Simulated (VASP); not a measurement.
# HfZrCN: relaxed cell and band gap, by functional

HfZrCN, R3m (no. 160), 4 atoms in the cell.

| Functional | Volume (Å³/atom) | Change from the starting volume (fraction) | Gap, path and mesh (eV) | Time (s) |
|---|---|---|---|---|
| AM05 | 11.99 | -0.037 | 0.00 | 832 |
| BLYP | 12.79 | 0.027 | 0.00 | 1239 |

## Input of the first row

INCAR.step1:
```
SYSTEM = HfZrCN
PREC     = Accurate       ! precision mode
ENCUT    = 600            ! plane-wave cutoff, eV
EDIFF    = 1E-7           ! SCF threshold, eV
ISMEAR   = 0              ! smearing method
SIGMA    = 0.02           ! smearing width, eV
LREAL    = .FALSE.        ! projectors in reciprocal space
LASPH    = .TRUE.         ! aspherical terms in the spheres
GGA_COMPAT= .FALSE.      
ALGO     = Normal         ! electronic algorithm
NELM     = 150            ! most SCF steps
ISIF     = 3              ! what is computed and relaxed
LWAVE    = .FALSE.        ! write WAVECAR
LCHARG   = .FALSE.        ! write CHGCAR
GGA      = AM             ! functional
IBRION   = 2              ! ionic algorithm
EDIFFG   = -0.005         ! ionic threshold
NSW      = 60             ! ionic steps
KPAR     = 2             
```

INCAR.step2, as INCAR.step1 but for:
```
- NSW = 60
+ NSW = 40
```

INCAR.step3, as INCAR.step2 but for:
```
- ISIF = 3
- IBRION = 2
- EDIFFG = -0.005
- NSW = 40
+ ISIF = 2
+ NBANDS = 24
```

KPOINTS:
```
k-points
0
Gamma
  7 7 7
```

KPOINTS_OPT:
```
path GLB1,BZGX,QFP1Z,LP
8
line-mode
reciprocal
 0.0000000000  0.0000000000  0.0000000000  G
 0.5000000000  0.0000000000  0.0000000000  L

 0.5000000000  0.0000000000  0.0000000000  L
 0.5000000000  0.1873973699 -0.1873973699  B1

 0.8126026301  0.5000000000  0.1873973699  B
 0.5000000000  0.5000000000  0.5000000000  Z

 0.5000000000  0.5000000000  0.5000000000  Z
 0.0000000000  0.0000000000  0.0000000000  G

 0.0000000000  0.0000000000  0.0000000000  G
 0.3436986849  0.0000000000 -0.3436986849  X

 0.6563013151  0.3436986849  0.0000000000  Q
 0.5000000000  0.5000000000  0.0000000000  F

 0.5000000000  0.5000000000  0.0000000000  F
 0.6563013151  0.6563013151  0.1873973699  P1

 0.6563013151  0.6563013151  0.1873973699  P1
 0.5000000000  0.5000000000  0.5000000000  Z

 0.5000000000  0.0000000000  0.0000000000  L
 0.8126026301  0.3436986849  0.3436986849  P
```

POSCAR.step1:
```
HfZrCN
1.0
    1.6376071622      0.9454729359      5.3616252415
   -1.6376071622      0.9454729359      5.3616252415
    0.0000000000     -1.8909458719      5.3616252415
Hf Zr N C
1 1 1 1
Direct
    0.0009570000      0.0009570000      0.0009570000
    0.4987010000      0.4987010000      0.4987010000
    0.2524000000      0.2524000000      0.2524000000
    0.7479410000      0.7479410000      0.7479410000
```

Commands (each step's output is kept before the next begins):
```
cat potpaw_PBE.64/Hf_pv/POTCAR potpaw_PBE.64/Zr_sv/POTCAR potpaw_PBE.64/N/POTCAR potpaw_PBE.64/C/POTCAR > POTCAR
cp INCAR.step1 INCAR
cp POSCAR.step1 POSCAR
mpirun -np 2 vasp_std > vasp.out
cp CONTCAR POSCAR
rm WAVECAR CHG
cp INCAR.step2 INCAR
mpirun -np 2 vasp_std > vasp.out
cp CONTCAR POSCAR
rm WAVECAR CHG
cp INCAR.step3 INCAR
mpirun -np 2 vasp_std > vasp.out
```

Changes of the last row against the first:
```
(all steps)
- GGA = AM
+ GGA = B5
+ ALDAX = 1.0
+ AGGAX = 1.0
+ AGGAC = 1.0
+ ALDAC = 0.0
```

VASP 6.6.1 took 832 s on 2 cores (Intel Xeon Platinum 8259CL @ 2.50GHz (Skylake/Cascade Lake)), a shared host.
